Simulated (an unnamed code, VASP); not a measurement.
# YB2: VASP beside the unnamed code

One calculation is typed for both programs; each brings its own data sets and cutoff. How far apart do they land? The cell is taken from a series of VASP runs on this material, whose earlier steps may have relaxed, scaled or displaced it; both programs get it as it stands.

Calculated with the unnamed code; plane waves, with VASP 6.6.1 beside it; relaxation of cell and atoms at PBE.

### Step 1. Starting point

It takes space group P6/mmm (No. 191, hexagonal). Conventional cell: a = 3.295 Å, b = 3.295 Å, c = 3.856 Å, α = 90.00°, β = 90.00°, γ = 120.00°. Y has 12 B at 2.71 Å nearest. B has 3 B at 1.90 Å and 6 Y at 2.71 Å nearest. Farther neighbours are not listed.

Structure file:

```
Y B
1.0
     3.29519    0.00000    0.00000
    -1.64760    2.85372    0.00000
     0.00000    0.00000    3.85569
Y B
1 2
Direct
  0.00000 0.00000 0.00000
  0.66667 0.33333 0.50000
  0.33333 0.66667 0.50000
```

### Step 2. VASP: relaxation of cell and atoms, PBE

The relaxed volume is the usual yardstick between codes: its relative difference is about their pressure difference at one cell divided by the bulk modulus.

Lines of VASP's logs that name or quote its potential files are left out.

File INCAR:

```
SYSTEM = YB2
PREC = Accurate
ENCUT = 450
EDIFF = 1E-06
NELM = 100
ISMEAR = 1
SIGMA = 0.15
LREAL = .FALSE.
ALGO = Normal
GGA = PE
NBANDS = 14
LASPH = .TRUE.
LORBIT = 11
LWAVE = .FALSE.
LCHARG = .FALSE.
KPAR = 4
IBRION = 2
NSW = 50
ISIF = 3
EDIFFG = -0.006
```

File POSCAR:

```
YB2
1.0
    3.2951943412      0.0000000000      0.0000000000
   -1.6475971706      2.8537220099      0.0000000000
    0.0000000000      0.0000000000      3.8556937807
Y B
1 2
Direct
    0.0000000000      0.0000000000      0.0000000000
    0.6666666667      0.3333333333      0.5000000000
    0.3333333333      0.6666666667      0.5000000000
```

File KPOINTS:

```
Automatic mesh
0
Gamma
12 12 10
0 0 0
```

Potentials, in the order of the species: Y_sv and B (PBE family, release 64).

The run is started by

```console
> mpirun -np 4 vasp_std
```

Numbers of over 12 decimals in the logs are rounded to 6 here.

Output:

```text
[banner, memory and clock lines left out]
running    4 mpi-ranks, on    1 nodes
 distrk:  each k-point on    1 cores,    4 groups
 distr:  one band on    1 cores,    1 groups

 POSCAR found type information on POSCAR Y B
 POSCAR found :  2 types and       3 ions
 LDA part: xc-table for (Slater+PW92), standard interpolation
 POSCAR, INCAR and KPOINTS ok, starting setup
 FFT: planning ... GRIDC
 FFT: planning ... GRID_SOFT
 FFT: planning ... GRID
 WAVECAR not read
 entering main loop
       N       E                     dE             d eps       ncg     rms          rms(c)
DAV:   1     0.360269095914E+02    0.36027E+02   -0.76439E+03  3200   0.103E+03
DAV:   2    -0.216223941927E+02   -0.57649E+02   -0.54005E+02  4030   0.210E+02
DAV:   3    -0.236070137190E+02   -0.19846E+01   -0.19712E+01  4756   0.305E+01
DAV:   4    -0.236564549778E+02   -0.49441E-01   -0.49430E-01  3854   0.458E+00
DAV:   5    -0.236581382830E+02   -0.16833E-02   -0.16833E-02  4802   0.604E-01    0.348E+01
DAV:   6    -0.216654147003E+02    0.19927E+01   -0.38882E+00  4132   0.114E+01    0.280E+01
DAV:   7    -0.216254434022E+02    0.39971E-01   -0.14373E+00  4814   0.706E+00    0.126E+01
DAV:   8    -0.216226543567E+02    0.27890E-02   -0.63182E-01  4018   0.518E+00    0.331E+00
DAV:   9    -0.215800667252E+02    0.42588E-01   -0.16332E-01  3912   0.254E+00    0.653E-01
DAV:  10    -0.215790227722E+02    0.10440E-02   -0.75631E-03  3844   0.694E-01    0.369E-01
DAV:  11    -0.215790499289E+02   -0.27157E-04   -0.41897E-04  4088   0.166E-01    0.289E-02
DAV:  12    -0.215790457405E+02    0.41884E-05   -0.17472E-05  4010   0.294E-02    0.182E-02
DAV:  13    -0.215790452490E+02    0.49150E-06   -0.39113E-06  4322   0.122E-02
   1 F= -.21579045E+02 E0= -.21579447E+02  d E =-.215790E+02
 curvature:   0.00 expect dE= 0.000E+00 dE for cont linesearch  0.000E+00
 trial: gam= 0.00000 g(F)=  0.118E-50 g(S)=  0.282E-06 ort = 0.000E+00 (trialstep = 0.100E+01)
 search vector abs. value=  0.282E-06
 reached required accuracy - stopping structural energy minimisation
```

From OUTCAR (step 2):

```text
ion  position               nearest neighbor table
   1  0.000  0.000  0.000-   2 2.71   3 2.71   2 2.71   3 2.71   2 2.71   2 2.71   3 2.71   3 2.71
                             2 2.71   2 2.71   3 2.71   3 2.71
   2  0.667  0.333  0.500-   3 1.90   3 1.90   3 1.90   1 2.71   1 2.71   1 2.71   1 2.71   1 2.71
                             1 2.71
   3  0.333  0.667  0.500-   2 1.90   2 1.90   2 1.90   1 2.71   1 2.71   1 2.71   1 2.71   1 2.71
                             1 2.71

  LATTYP: Found a hexagonal cell.
 ALAT       =     3.2951943412
 C/A-ratio  =     1.1700960191

 Subroutine GETGRP returns: Found 24 space group operations
 (whereof 24 operations were pure point group operations)

The static configuration has the point symmetry D_6h.

 Found    114 irreducible k-points:

   k-points           NKPTS =    114   k-points in BZ     NKDIM =    114   number of bands    NBANDS=     14

   dimension x,y,z NGX =    24 NGY =   24 NGZ =   28
   dimension x,y,z NGXF=    48 NGYF=   48 NGZF=   56

   ENCUT  =  450.0 eV  33.07 Ry    5.75 a.u.   5.70  5.70  6.67*2*pi/ulx,y,z

   NELECT =      17.0000    total number of electrons

 k-points in reciprocal lattice and weights: Automatic mesh
   0.00000000  0.00000000  0.00000000       0.001
   0.08333333  0.00000000  0.00000000       0.004
   0.16666667  0.00000000  0.00000000       0.004
   0.25000000  0.00000000  0.00000000       0.004
   0.33333333  0.00000000  0.00000000       0.004
   0.41666667  0.00000000  0.00000000       0.004
   0.50000000  0.00000000  0.00000000       0.002
   0.08333333  0.08333333  0.00000000       0.004
   0.16666667  0.08333333  0.00000000       0.008
[...]
0.33333333  0.25000000  0.50000000       0.008
   0.33333333  0.33333333  0.50000000       0.001

 average (electrostatic) potential at core
       1 -34.0109       2 -26.5289       3 -26.5289

 E-fermi :   5.0168

 k-point     1 :       0.0000    0.0000    0.0000
  band No.  band energies     occupation
    ...
      5      -5.6577      2.00000
      6       3.8024      2.00000
      7       4.3593      2.00000
      8       4.3593      2.00000
      9       4.4051      2.00000
     10      10.3171      0.00000
     11      10.4172      0.00000
     12      10.4172      0.00000
     13      10.8207      0.00000
     14      10.8223      0.00000

 k-point     2 :       0.0833    0.0000    0.0000
  band No.  band energies     occupation
    ...
      5      -5.5253      2.00000
      6       3.7159      2.00000
      7       3.9028      2.00000
      8       4.3177      2.00000
      9       4.5657      2.00018
     10       9.6153      0.00000
     11      10.0817      0.00000
     12      10.7152      0.00000
     13      10.9030      0.00000
     14      11.0173      0.00000

 k-point     3 :       0.1667    0.0000    0.0000
  band No.  band energies     occupation
    ...
      5      -5.1451      2.00000
      6       2.8667      2.00000
      7       3.5009      2.00000
      8       4.1832      2.00000
      9       4.9438      1.72566
     10       8.7458      0.00000
     11       9.9986      0.00000
     12      10.4476      0.00000
     13      10.5970      0.00000
     14      11.6882      0.00000

  Total        0.0027388      0.0027388     -0.0015835      0.0000000      0.0000000      0.0000000
  in kB        0.1210246      0.1210246     -0.0699735      0.0000000      0.0000000      0.0000000
  external PRESSURE =       0.0573585 kB  Pullay stress =       0.0000000 kB

  energy-cutoff  :      450.00
  volume of cell :       36.26
      direct lattice vectors                 reciprocal lattice vectors
     3.295194341  0.000000000  0.000000000     0.303472238  0.175209778  0.000000000
    -1.647597171  2.853722010  0.000000000     0.000000000  0.350419556  0.000000000
     0.000000000  0.000000000  3.855693781     0.000000000  0.000000000  0.259356696

 POSITION                                       TOTAL-FORCE (eV/Angst)
 -----------------------------------------------------------------------------------
      0.00000      0.00000      0.00000        -0.000000      0.000000      0.000000
      1.64760      0.95124      1.92785         0.000000     -0.000000      0.000000
     -0.00000      1.90248      1.92785        -0.000000      0.000000      0.000000
 -----------------------------------------------------------------------------------
    total drift:                               -0.000000      0.000000      0.000000

  FREE ENERGIE OF THE ION-ELECTRON SYSTEM (eV)
  ---------------------------------------------------
  free  energy   TOTEN  =       -21.5790452490 eV

  energy  without entropy=      -21.5802515918  energy(sigma->0) =      -21.57944736

 reached required accuracy - stopping structural energy minimisation

 total charge
# of ion       s       p       d       f       tot
--------------------------------------------------
    1        2.204   6.558   1.211   0.059  10.033
    2        0.657   1.137   0.000   0.000   1.794
    3        0.657   1.137   0.000   0.000   1.794
--------------------------------------------------
tot          3.519   8.831   1.211   0.059  13.621

[... 3 further parts left out ...]
```

This run has no spin polarisation. Its electron count is odd, so without a moment it is a metal by construction.

### Step 3. The unnamed code: relaxation of cell and atoms, PBE

The unnamed code runs on its default PAW (the set named soft_2) files.

The same cell, functional, mesh and smearing now go to the unnamed code, which takes its cutoff from its data sets.

File input.yaml:

```yaml
crystal:
  lattice:
    - [3.2951943412, 0.0, 0.0]
    - [-1.6475971706, 2.8537220099, 0.0]
    - [0.0, 0.0, 3.8556937807]
  atoms:
    - { symbol: "Y", position: [0.0, 0.0, 0.0] }
    - { symbol: B, position: [0.6666666667, 0.3333333333, 0.5] }
    - { symbol: B, position: [0.3333333333, 0.6666666667, 0.5] }
hamiltonian:
  xc: pbe
  pseudopotentials: { kind: paw }
kpoints:
  mp_grid: { grid: [12, 12, 10] }
scf:
  occupations: { method: methfessel_paxton, width: 0.15 }
relax:
  f_tol: 0.01
  max_steps: 60
  cell: { stress_tol: 0.05 }
output:
  forces: true
  stress: true
```

The run is started by

```console
> dft run input.yaml --threads 4 --pin off --max-ram 9216MiB --backend cpu --events-out ev --progress --plain --runs-dir out
```

Output:

```text
Engine: dft, aarch64-unknown-linux-gnu
Pseudopotentials: kind: paw
Pseudopotential: Y, paw, valence charge 11, recommended cutoff 420 eV (normal), Y.paw
Pseudopotential: B, paw, valence charge 3, recommended cutoff 420 eV (normal), B.paw
Functional definition: PBE
  parameter kappa = 0.804
  parameter beta = 0.066725
  exchange = pbe_x(kappa = kappa, mu = beta*pi^2/3)
  correlation = pbe_c(beta = beta)
Crystal: 3 atoms, lattice volume = 36.257 Å³
Basis set: ecut = 420 eV, 733 PW (Γ), exchange–correlation on 48×48×54 points (8 copies of the dense FFT grid, shifted against one another)
Bands: 13, of which v1, the nominal top of the filled ones, is band 9 counted from 1 (8 counted from 0)
Symmetry: 24 space group operations
Space group: P6/mmm (ITA 191), of the structure as read, at distance tolerance 3.3e-5 Å
k-points: 114 of 1440
Non-local potential: Y, projectors of the file, l = 0: 3, l = 1: 2, l = 2: 2, l = 3: 1
Non-local potential: B, projectors of the file, l = 0: 2, l = 1: 2, l = 2: 1
PAW form: soft (Blöchl's): semilocal exchange-correlation on the pseudo side does not see the compensation charge
PAW one-centre angular grid: Y, 590 points (default); XC on 64 Gauss nodes
PAW one-centre angular grid: B, 110 points (default); XC on 64 Gauss nodes
Initial density: superposition of atomic densities (neutral atoms: chi_scale 0, normalization atom), corrected by the library's trained network
Initial wavefunctions: pseudopotential atomic-orbital guess
Functional: x = pbe(κ = 0.804, μ = 0.219515), c = pbe(β = 0.066725)
SCF iter   1: F=—  HF=-4162.233573 eV  |F-HF|=—  |Δ(HF+E_count)|=         —  Δρ=2.13e-3  dr2=2.76e-3  ethr=1.77e-3  ⟨swp⟩=4.8  Hψ=7335  notcnv=0
preconditioner: auto → none  [metal: Δε(μ)=0.053 eV  Ē_g=15.541 eV  σ=0.150 eV  W_gap=0.30  n_scr=8 (ndim 8)  ℏωp=23.9 eV  f_vac=0.000  D(μ)=0.79/eV (n_scr^D=2)  sad-step TF]
SCF iter   2: F=—  HF=-4162.233575 eV  |F-HF|=—  |Δ(HF+E_count)|=   2.10e-6  S|Δr|=    0.00e0  Δρ=1.20e-3  dr2=7.15e-4  ethr=1.62e-5  ⟨swp⟩=2.1  Hψ=2933  notcnv=0
SCF iter   3: F=—  HF=-4162.233511 eV  |F-HF|=—  |Δ(HF+E_count)|=   6.33e-5  S|Δr|=    0.00e0  Δρ=3.37e-4  dr2=6.24e-5  ethr=4.20e-6  ⟨swp⟩=2.8  Hψ=2400  notcnv=0
SCF iter   4: F=—  HF=-4162.233494 eV  |F-HF|=—  |Δ(HF+E_count)|=   1.76e-5  S|Δr|=    0.00e0  Δρ=8.39e-5  dr2=2.09e-6  ethr=3.67e-7  ⟨swp⟩=2.6  Hψ=2346  notcnv=0
SCF iter   5: F=—  HF=-4162.233493 eV  |F-HF|=—  |Δ(HF+E_count)|=   3.93e-7  S|Δr|=    0.00e0  Δρ=2.29e-5  dr2=1.86e-7  ethr=1.23e-8  ⟨swp⟩=2.0  Hψ=2425  notcnv=0
SCF iter   6: F=-4162.233493 eV  HF=-4162.233493 eV  |F-HF|=6.06e-9  |Δ(HF+E_count)|=   7.21e-8  S|Δr|=    0.00e0  Δρ=4.41e-6  dr2=7.47e-9  ethr=5.88e-10  ⟨swp⟩=4.0  Hψ=4338  notcnv=0
SCF 1 converged in 6 iterations: F = -4162.233493 eV  dr2 = 7.47e-9
  greatest PAW one-centre occupation: 0.993 electrons in one spin orbital (limit 2), on the Y atom at site 0 (counted from 0), in its partial waves of l = 0
relax step   1: F+E_penalty+E_count = -4162.23349340 eV  Δ(F+E_penalty+E_count) = +0.000e0 eV  max|allowed force component| = 1.234e-16 eV/Å  Δτ_max = 0.0000 Å  P = +0.147 GPa  Ω = 36.257 Å³  (6 SCF iters, dr2 threshold 1.00e-7 eV, accepted)
[...]
relax step   2: F+E_penalty+E_count = -4162.23341830 eV  Δ(F+E_penalty+E_count) = +7.510e-5 eV  max|allowed force component| = 3.947e-16 eV/Å  Δτ_max = 0.0000 Å  P = -0.158 GPa  Ω = 36.324 Å³  energy of the carried Pulay correction = -5.579e-5 eV  (4 SCF iters, dr2 threshold 9.30e-8 eV, rejected (line search))
[...]
relax step   3: F+E_penalty+E_count = -4162.23347770 eV  Δ(F+E_penalty+E_count) = +1.570e-5 eV  max|allowed force component| = 1.542e-16 eV/Å  Δτ_max = 0.0000 Å  P = -0.029 GPa  Ω = 36.296 Å³  energy of the carried Pulay correction = -2.990e-5 eV  (5 SCF iters, accepted)
[...]
relax step   4: F+E_penalty+E_count = -4162.23348335 eV  Δ(F+E_penalty+E_count) = -5.643e-6 eV  max|allowed force component| = 1.480e-16 eV/Å  Δτ_max = 0.0000 Å  P = -0.000 GPa  Ω = 36.289 Å³  energy of the carried Pulay correction = -2.597e-5 eV  (4 SCF iters, dr2 threshold 6.53e-9 eV, accepted)
[...]
relax step   5: F+E_penalty+E_count = -4162.23351133 eV  Δ(F+E_penalty+E_count) = -2.799e-5 eV  max|allowed force component| = 1.357e-16 eV/Å  Δτ_max = 0.0000 Å  P = +0.001 GPa  Ω = 36.289 Å³  stress off target by 1.11e-2 GPa  SCF on the basis re-selected at this cell (its energy is not comparable with the rows above)  (4 SCF iters)
basis re-selected at this cell: Δ(F+E_penalty+E_count) = -2.799e-5 eV, ΔP = +0.001 GPa vs the last step (what re-selecting the basis moved, of the pressure what is left beyond the Pulay correction that the steps carried, after the strain that the cell walked since its last selection, with what the two solves' SCF thresholds leave and, on support functions, any second-order correction that the steps lacked; it is no m [...]
SCF converged after 4 iterations
Stability not checked: this state was not tested for a lower state beside it, because cold or Methfessel-Paxton smearing, or corrected tetrahedra, fill the levels in a way that the test cannot read (fill_not_monotonic; see scf.lower_state_search)
Free energy (F): -4162.233511 eV
Harris-Foulkes:  -4162.233511 eV  (|F-HF|=3.64e-12)
Internal energy: -4162.234688 eV  (E = F + TS)
E sigma→0 (E₀):  -4162.233806 eV
Entropy (-TS):   0.001177 eV (0.392 meV/atom)
Fermi energy:    11.978755 eV
--- Per-component energies (eV) ---
  E_band       = -39.969775
  E_kinetic    = 403.549481
  E_local      = -489.589355  (includes V_loc(G=0)·N_el)
  E_nonlocal   = 72.103563
  E_hartree    = 155.093101
  E_xc         = -239.192408
  E_vxc        = -277.614051  (∫ρ·V_xc dr)
  E_paw        = -2982.510767  (= ΣΔE_a)
  E_vpaw       = -58.605577  (= ΣTr[D̂ρ^β])
  E_aug_tail   = -0.000002  (compensation charges beyond the density's cutoff)
  E_ewald      = -1081.688301
  E_smearing   = 0.001177  (= −TS)
  E_closure    = 0.000000  (closes the sum)
  Σ components = -4162.233511   (vs F -4162.233511, Δ=0.00e0)
--- Forces (eV/Å), atoms counted from 1 ---
  atom   1  Y      0.00000000    -0.00000000     0.00000000
  atom   2  B      0.00000000     0.00000000     0.00000000
  atom   3  B      0.00000000    -0.00000000     0.00000000
  max |Σ_I F_I| component: 7.40e-17 eV/Å
--- Stress (GPa, compression-positive) ---
        0.006734       0.000000       0.000000
        0.000000       0.006734       0.000000
        0.000000       0.000000      -0.011061
  P = ⅓ Tr σ = 0.0008 GPa (0.008 kbar)
--- Relaxed structure (4 steps of the walk, 3 accepted, 1 SCFs on fresh bases) ---
  F+E_penalty+E_count = -4162.23351133 eV   max|allowed force component| = 1.357e-16 eV/Å   (the final SCF, on the basis selected at the relaxed cell)
  cell:  # Å, volume = 36.2894 Å³
    - [3.295814, 0, 0]
    - [-1.647907, 2.854259, 0]
    - [0, 0.0, 3.857655]
  atoms:
    - { symbol: Y, position: [0, 0, 0] }
    - { symbol: B, position: [0.666667, 0.333333, 0.500000] }
    - { symbol: B, position: [0.333333, 0.666667, 0.500000] }
```

Run time: 5.3 s. Hardware: 4 threads of Arm Neoverse N1, shared host; peak memory 0.45 GiB.

### Step 4. Comparison

Known differences besides the potentials themselves: both relaxations stop at a tolerance, which leaves soft axes loose, and VASP keeps its plane-wave basis; the cutoff is 420 eV in the unnamed code and 450 eV in VASP; the unnamed code adds a Pulay correction to the stress that steers its cell, VASP none. Total energies have different zeros and are not compared.

Both answers:

```
                                         quantity  unnamed  VASP  difference
                                      volume (Å³)   36.29  36.26     +0.09 %
edge a after relaxation, in the typed setting (Å)   3.296  3.295     +0.02 %
edge c after relaxation, in the typed setting (Å)   3.858  3.856     +0.05 %
```

The walks stopped with 0.00 GPa left in the unnamed code and 0.01 GPa in VASP; each walk ends within a tolerance, so the volume difference is uncertain by about these residues over the bulk modulus, most in soft cells.

### Step 5. Summary of results

```yaml
difference_in_volume_relaxation_of_cell_and_atoms_pbe: 0.089 %
```

In words: The difference in volume is 0.089 % (relaxation of cell and atoms, PBE), within the 1.2 % picked in this series as the mark of a large difference, as far as the stopping tolerances let one tell. How closely two codes agree says nothing of how well the functional describes the real material.

[Lines on the potential files, build, host, timing and source positions are cut from VASP's logs without a mark.]

[Logs are printed without paths, hosts, clocks, repeated set-up lines and the standing remarks that a program may print on its own settings, such as how far it seeks lower states.]

[Hosts, paths, dates, database ids (printed as entryN), source tags and the programs' standing remarks are cut or masked in the printed files.]
